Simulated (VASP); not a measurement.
# Be5Pd (F-43m) in VASP: a series of runs

Be5Pd is run at these levels: PBEsol; tasks: single point.

Everything below comes from runs of VASP 6.6.1. Logs are shortened: lines on timing, memory, paths and dates and some standing lists are left out, and cuts for length are marked.

## (1) The cell of the first run

It takes space group F-43m (No. 216, cubic). The conventional cell has a = 5.976 Å, b = 5.976 Å, c = 5.976 Å, α = 90.00°, β = 90.00°, γ = 90.00°. Be (site symmetry -43m) has 12 Be at 2.48 Å and 4 Pd at 2.59 Å within 3.3 Å. Within 2.8 Å of Be (site symmetry 3m) lie 9 Be at 2.11 to 2.48 Å and 3 Pd at 2.48 Å. Within 3.3 Å of Pd (site symmetry -43m) lie 16 Be at 2.48 to 2.59 Å.

## (2) Single point, PBEsol

The input, INCAR:

```
SYSTEM = Be5Pd
PREC     = Accurate       ! precision mode
ENCUT    = 520            ! plane-wave cutoff, eV
EDIFF    = 1E-6           ! SCF threshold, eV
ISMEAR   = -1             ! smearing method
SIGMA    = 0.1            ! smearing width, eV
LREAL    = .False.        ! projectors in reciprocal space
LASPH    = .True.         ! aspherical terms in the spheres
NELM     = 80             ! most SCF steps
ALGO     = Normal         ! electronic algorithm
ISIF     = 2              ! what is computed and relaxed
LWAVE    = .False.        ! write WAVECAR
LCHARG   = .False.        ! write CHGCAR
GGA      = PS             ! functional
NBANDS   = 19             ! bands
```

The input, KPOINTS:

```
regular mesh
0
Gamma
  7 7 7
  0 0 0
```

The input, POSCAR:

```
Be5Pd
1.0
    0.0000000000      2.9879166400      2.9879166400
    2.9879166400      0.0000000000      2.9879166400
    2.9879166400      2.9879166400      0.0000000000
Be Pd
5 1
Direct
    0.2500000000      0.2500000000      0.2500000000
    0.6246144500      0.6246144500      0.6246144500
    0.1261566500      0.6246144500      0.6246144500
    0.6246144500      0.1261566500      0.6246144500
    0.6246144500      0.6246144500      0.1261566500
    0.0000000000      0.0000000000      0.0000000000
```

Potentials or basis: VASP PAW PBE potentials, release 64 (Be, Pd).

Started as:

```
cat potpaw_PBE.64/Be/POTCAR potpaw_PBE.64/Pd/POTCAR > POTCAR
mpirun -np 1 vasp_std > vasp.out
```

OUTCAR:

```text
SYSTEM = Be5Pd
   PREC = Accurate
   ENCUT = 520
   EDIFF = 1E-6
   ISMEAR = -1
   LREAL = .False.
   LASPH = .True.
   NELM = 80
   ISIF = 2
   GGA = PS

 ion  position               nearest neighbor table
   1  0.250  0.250  0.250-   6 2.59   6 2.59   6 2.59   6 2.59
   2  0.625  0.625  0.625-   3 2.11   4 2.11   5 2.11   3 2.12   4 2.12   5 2.12   6 2.48   6 2.48
                             6 2.48
   3  0.126  0.625  0.625-   2 2.11   4 2.11   5 2.11   4 2.12   5 2.12   2 2.12   6 2.48   6 2.48
                             6 2.48
   4  0.625  0.126  0.625-   2 2.11   3 2.11   5 2.11   3 2.12   5 2.12   2 2.12   6 2.48   6 2.48
                             6 2.48
   5  0.625  0.625  0.126-   2 2.11   3 2.11   4 2.11   4 2.12   3 2.12   2 2.12   6 2.48   6 2.48
                             6 2.48
   6  0.000  0.000  0.000-   3 2.48   4 2.48   5 2.48   2 2.48   2 2.48   2 2.48   5 2.48   3 2.48
                             4 2.48   4 2.48   3 2.48   5 2.48   1 2.59   1 2.59   1 2.59   1 2.59

  LATTYP: Found a face centered cubic cell.
 ALAT       =     5.9758332800

  Lattice vectors:

 A1 = (   0.0000000000,   2.9879166400,   2.9879166400)
 A2 = (   2.9879166400,   0.0000000000,   2.9879166400)
 A3 = (   2.9879166400,   2.9879166400,   0.0000000000)

Analysis of symmetry for initial positions (statically):
=====================================================================
 Subroutine PRICEL returns:
 Original cell was already a primitive cell.

 Routine SETGRP: Setting up the symmetry group for a
 face centered cubic supercell.

 Subroutine GETGRP returns: Found 24 space group operations
 (whereof 24 operations were pure point group operations)
 out of a pool of 48 trial point group operations.

The static configuration has the point symmetry T_d .

Analysis of symmetry for dynamics (positions and initial velocities):
=====================================================================
 Subroutine PRICEL returns:
 Original cell was already a primitive cell.

 Routine SETGRP: Setting up the symmetry group for a
 face centered cubic supercell.

 Subroutine GETGRP returns: Found 24 space group operations
 (whereof 24 operations were pure point group operations)
 out of a pool of 48 trial point group operations.

The dynamic configuration has the point symmetry T_d .

 Subroutine INISYM returns: Found 24 space group operations
 (whereof 24 operations are pure point group operations),
 and found     1 'primitive' translations

----------------------------------------------------------------------------------------

                                     Primitive cell

  volume of cell :      53.3501

  direct lattice vectors                    reciprocal lattice vectors
     0.000000000  2.987916640  2.987916640    -0.167340679  0.167340679  0.167340679
     2.987916640  0.000000000  2.987916640     0.167340679 -0.167340679  0.167340679
     2.987916640  2.987916640  0.000000000     0.167340679  0.167340679 -0.167340679

  length of vectors
     4.225552236  4.225552236  4.225552236     0.289842559  0.289842559  0.289842559

  position of ions in fractional coordinates (direct lattice)
     0.250000000  0.250000000  0.250000000
     0.624614450  0.624614450  0.624614450
     0.126156650  0.624614450  0.624614450
     0.624614450  0.126156650  0.624614450
     0.624614450  0.624614450  0.126156650
     0.000000000  0.000000000  0.000000000

  ion indices of the primitive-cell ions
   primitive index   ion index
                 1           1
                 2           2
                 3           3
                 4           4
                 5           5
                 6           6

----------------------------------------------------------------------------------------

 KPOINTS: regular mesh

Automatic generation of k-mesh.
 Grid dimensions read from file:
 generate k-points for:    7    7    7

 Generating k-lattice:

  Cartesian coordinates                     Fractional coordinates (reciprocal lattice)
    -0.023905811  0.023905811  0.023905811     0.142857143  0.000000000  0.000000000
     0.023905811 -0.023905811  0.023905811     0.000000000  0.142857143  0.000000000
     0.023905811  0.023905811 -0.023905811     0.000000000  0.000000000  0.142857143

  Length of vectors
     0.041406080  0.041406080  0.041406080

  Shift w.r.t. Gamma in fractional coordinates (k-lattice)
     0.000000000  0.000000000  0.000000000

 Subroutine IBZKPT returns following result:
 ===========================================

 Found     20 irreducible k-points:

 Following reciprocal coordinates:
            Coordinates               Weight
  0.000000  0.000000  0.000000      1.000000
  0.142857  0.000000  0.000000      8.000000
  0.285714  0.000000  0.000000      8.000000
  0.428571  0.000000  0.000000      8.000000
  0.142857  0.142857  0.000000      6.000000
  0.285714  0.142857  0.000000     24.000000
[... 12 lines left out ...]
 -0.428571  0.428571  0.142857     24.000000
 -0.285714  0.428571  0.142857     24.000000
   k-points           NKPTS =     20   k-points in BZ     NKDIM =     20   number of bands    NBANDS=     19
   number of dos      NEDOS =    301   number of ions     NIONS =      6
   total plane-waves  NPLWV =  32768
   dimension x,y,z NGX =    32 NGY =   32 NGZ =   32
   dimension x,y,z NGXF=    64 NGYF=   64 NGZF=   64
   ions per type =               5   1
   NGX,Y,Z   is equivalent  to a cutoff of  12.59, 12.59, 12.59 a.u.
   NGXF,Y,Z  is equivalent  to a cutoff of  25.18, 25.18, 25.18 a.u.
 SYSTEM =  Be5Pd
   PREC   = accura    normal or accurate (medium, high low for compatibility)
   ISTART =      0    job   : 0-new  1-cont  2-samecut
   ICHARG =      2    charge: 1-file 2-atom 10-const
   ISPIN  =      1    spin polarized calculation?
   LNONCOLLINEAR =      F non collinear calculations
   LSORBIT =      F    spin-orbit coupling
   LASPH  =      T    aspherical Exc in radial PAW
   ENCUT  =  520.0 eV  38.22 Ry    6.18 a.u.   7.86  7.86  7.86*2*pi/ulx,y,z
   NELM   =     80;   NELMIN=  2; NELMDL= -5     # of ELM steps
   EDIFF  = 0.1E-05   stopping-criterion for ELM
   LREAL  =      F    real-space projection
   EDIFFG = 0.1E-04   stopping-criterion for IOM
   NSW    =      0    number of steps for IOM
   IBRION =     -1    ionic relax: 0-MD 1-quasi-New 2-CG
   NFREE  =      0    steps in history (QN), initial steepest desc. (CG)
   ISIF   =      2    stress and relaxation
   ISYM   =      2    0-nonsym 1-usesym 2-fastsym
   POTIM  = 0.5000    time-step for ionic-motion
   TEBEG  =    0.0;   TEEND  =   0.0 temperature during run
   PSTRESS=    0.0 pullay stress
   NELECT =      20.0000    total number of electrons
   NUPDOWN=      -1.0000    fix difference up-down
   EMIN   =  10.00;   EMAX   =-10.00  energy-range for DOS
   EFERMI =   0.00;   METHOD = LEGACY
   ISMEAR =    -1;   SIGMA  =   0.10  broadening in eV -4-tet -1-fermi 0-gaus
   EFERMI_NEDOS =   21; number of points for ismear=-14 and -15
   IALGO  =     38    algorithm
   IMIX   =      4    mixing-type and parameters
     AMIX     =   0.40;   BMIX     =  1.00
     AMIX_MAG =   1.60;   BMIX_MAG =  1.00
  volume/ion in A,a.u.               =       8.89        60.00
  Fermi-wavevector in a.u.,A,eV,Ry     =   1.180429  2.230686 18.958514  1.393411
  Thomas-Fermi vector in A             =   2.316721
   LORBIT       =      0    0 simple, 1 ext, 2 COOP (PROOUT), +10 PAW based schemes
   GGA     = PS    functional components
   LHFCALC =     F    Hartree Fock is set to
   AEXX    =    0.0000 exact exchange contribution
   IVDW    =     0    specifies the selected vdW correction
   LEPSILON=     F    determine dielectric tensor
   LRPA    =     F    only Hartree local field effects (RPA)
 non-spin polarized calculation
  energy-cutoff  :      520.00
  volume of cell :       53.35
 maximum number of plane-waves:      1459
   NGX = 15   NGY = 15   NGZ = 15

 number of electron      19.9999996 magnetization

 Free energy of the ion-electron system (eV)
  ---------------------------------------------------
  ext. energy  EPLUGINS =         0.00000000
  ---------------------------------------------------
  free energy    TOTEN  =       -27.97637784 eV

  energy without entropy =      -27.95538742  energy(sigma->0) =      -27.96588263

 E-fermi :   7.9275     XC(G=0): -11.4321

 val. band max:        7.8112809984   @ k =   0.0000   0.0000   0.0000
 cond. band min:       7.9570415710   @ k =  -0.4286   0.4286   0.0000
 fundamental gap:      0.1457605726
 Fermi energy:         7.9275041680

 k-point     1 :       0.0000    0.0000    0.0000
  band No.  band energies     occupation
      1      -2.4895      2.00000
      2       2.5363      2.00000
      3       2.5363      2.00000
      4       2.5363      2.00000
      5       3.2151      2.00000
      6       3.2151      2.00000
[... 11 lines left out ...]
     18      14.0909      0.00000
     19      14.0909      0.00000

 k-point     2 :       0.1429    0.0000    0.0000
  band No.  band energies     occupation
      1      -2.2760      2.00000
      2       2.2920      2.00000
      3       2.5914      2.00000
      4       2.5914      2.00000
      5       3.2370      2.00000
      6       3.2370      2.00000
[... 11 lines left out ...]
     18      15.1047      0.00000
     19      15.1047      0.00000

 k-point     3 :       0.2857    0.0000    0.0000
  band No.  band energies     occupation
      1      -1.6524      2.00000
      2       1.6088      2.00000
      3       2.6469      2.00000
      4       2.6469      2.00000
      5       3.4139      2.00000
      6       3.4139      2.00000
[... 346 lines left out ...]
      1       0.0613      2.00000
      2       1.2453      2.00000
      3       1.6259      2.00000
      4       2.6081      2.00000
      5       3.6724      2.00000
      6       3.7724      2.00000
[... 11 lines left out ...]
     18      17.2822      0.00000
     19      17.4189      0.00000

 k-point    20 :      -0.2857    0.4286    0.1429
  band No.  band energies     occupation
      1       0.6220      2.00000
      2       0.9440      2.00000
      3       1.3565      2.00000
      4       2.3236      2.00000
      5       3.5350      2.00000
      6       3.8085      2.00000
[... 11 lines left out ...]
     18      17.4407      0.00000
     19      17.5817      0.00000

------------------------ aborting loop because EDIFF is reached ----------------------------------------

  FORCE on cell =-STRESS in cart. coord.  units (eV):
  Direction    XX          YY          ZZ          XY          YZ          ZX
  --------------------------------------------------------------------------------------
  -------------------------------------------------------------------------------------
  Total       -0.6045442     -0.6045442     -0.6045442     -0.0000000     -0.0000000      0.0000000
  in kB      -18.1552900    -18.1552900    -18.1552900     -0.0000000     -0.0000000      0.0000000
  external PRESSURE =     -18.1552900 kB  Pullay stress =       0.0000000 kB

 VOLUME and BASIS-vectors are now :
 -----------------------------------------------------------------------------
  energy-cutoff  :      520.00
  volume of cell :       53.35
      direct lattice vectors                 reciprocal lattice vectors
     0.000000000  2.987916640  2.987916640    -0.167340679  0.167340679  0.167340679
     2.987916640  0.000000000  2.987916640     0.167340679 -0.167340679  0.167340679
     2.987916640  2.987916640  0.000000000     0.167340679  0.167340679 -0.167340679

 POSITION                                       TOTAL-FORCE (eV/Angst)
 -----------------------------------------------------------------------------------
      1.49396      1.49396      1.49396         0.000000      0.000000      0.000000
      3.73259      3.73259      3.73259         0.037375      0.037375      0.037375
      3.73259      2.24324      2.24324         0.037375     -0.037375     -0.037375
      2.24324      3.73259      2.24324        -0.037375      0.037375     -0.037375
      2.24324      2.24324      3.73259        -0.037375     -0.037375      0.037375
      0.00000      0.00000      0.00000         0.000000      0.000000     -0.000000
 -----------------------------------------------------------------------------------
    total drift:                               -0.000000     -0.000000     -0.000000

  FREE ENERGIE OF THE ION-ELECTRON SYSTEM (eV)
  ---------------------------------------------------
  free  energy   TOTEN  =       -27.9763778441 eV

  energy  without entropy=      -27.9553874233  energy(sigma->0) =      -27.96588263
```

Wall time 15 s (1 thread of Intel Xeon Platinum 8259CL at 2.50GHz (Skylake/Cascade Lake), shared host); peak memory 0.18 GiB.

Results:

```yaml
Free_energy: -27.9764 eV
Pressure: -1.8 GPa
Largest_force: 0.065 eV/Å
Band_gap_on_the_k_mesh: zero (bands 10 and 11 overlap by 0.54 eV)
```

Forces in eV/Å, atoms in the order of the input:
```
Be   0.000  0.000  0.000
Be   0.037  0.037  0.037
Be   0.037 -0.037 -0.037
Be  -0.037  0.037 -0.037
Be  -0.037 -0.037  0.037
Pd   0.000  0.000  0.000
```

Levels at points of the mesh, in eV from the Fermi level:
| k point | band 8 | band 9 | band 10 | band 11 | band 12 | band 13 |
| --- | --- | --- | --- | --- | --- | --- |
| (0.00, 0.00, 0.00) | -0.12 | -0.12 | -0.12 | 3.20 | 3.23 | 3.23 |

Caveat: the PAW data sets were made with another functional, which shifts forces and pressure a little.

## (3) Single point, PBEsol

This run uses another cell than the first one, of 9.13 Å³/atom.

The input, INCAR:

```
SYSTEM = Be5Pd
PREC = Accurate
ENCUT = 520
EDIFF = 1E-7
ISMEAR = -1
SIGMA = 0.1
LREAL = .FALSE.
LASPH = .TRUE.
NELM = 60
ALGO = Normal
ISIF = 2
LWAVE = .FALSE.
LCHARG = .TRUE.
GGA = PS
LELF = .TRUE.
LVHAR = .TRUE.
NBANDS = 19
```

The input, KPOINTS:

```
regular mesh
0
G
  7 7 7
  0 0 0
```

POSCAR: that of step 2 with these lines changed.

```diff
@@ -2,5 +2,5 @@
 1.0
-    0.0000000000      2.9879166400      2.9879166400
-    2.9879166400      0.0000000000      2.9879166400
-    2.9879166400      2.9879166400      0.0000000000
+    0.0000000000      3.0142432532      3.0142432532
+    3.0142432532      0.0000000000      3.0142432532
+    3.0142432532      3.0142432532      0.0000000000
 Be Pd
```

Potentials or basis: VASP PAW PBE potentials, release 64 (Be, Pd).

Started as:

```
cat potpaw_PBE.64/Be/POTCAR potpaw_PBE.64/Pd/POTCAR > POTCAR
mpirun -np 1 vasp_std > vasp.out
```

Run time: 18 s. Hardware: 1 thread of Intel Xeon Platinum 8259CL at 2.50GHz (Skylake/Cascade Lake), shared host; peak memory 0.18 GiB.

Results (log left out):

* Free energy: -27.9438 eV
* Pressure: -5.5 GPa
* Largest force: 0.074 eV/Å
* Band gap on the k mesh: zero (bands 10 and 11 overlap by 0.58 eV)

Forces on the atoms (eV/Å):
```
Be   0.000  0.000  0.000
Be   0.043  0.043  0.043
Be   0.043 -0.043 -0.043
Be  -0.043  0.043 -0.043
Be  -0.043 -0.043  0.043
Pd   0.000  0.000  0.000
```

Levels at points of the mesh, in eV from the Fermi level:
```csv
k point,band 6,band 7,band 8,band 9,band 10,band 11,band 12,band 13,band 14,band 15
"(0.00, 0.00, 0.00)",-4.57,-3.50,-0.10,-0.10,-0.10,3.10,3.17,3.17,3.17,4.69
```

Caveat: the cell stands under tension; the PAW data sets were made with another functional, which shifts forces and pressure a little.

The gap in the log of VASP goes by the Fermi energy; the results here count the filled bands.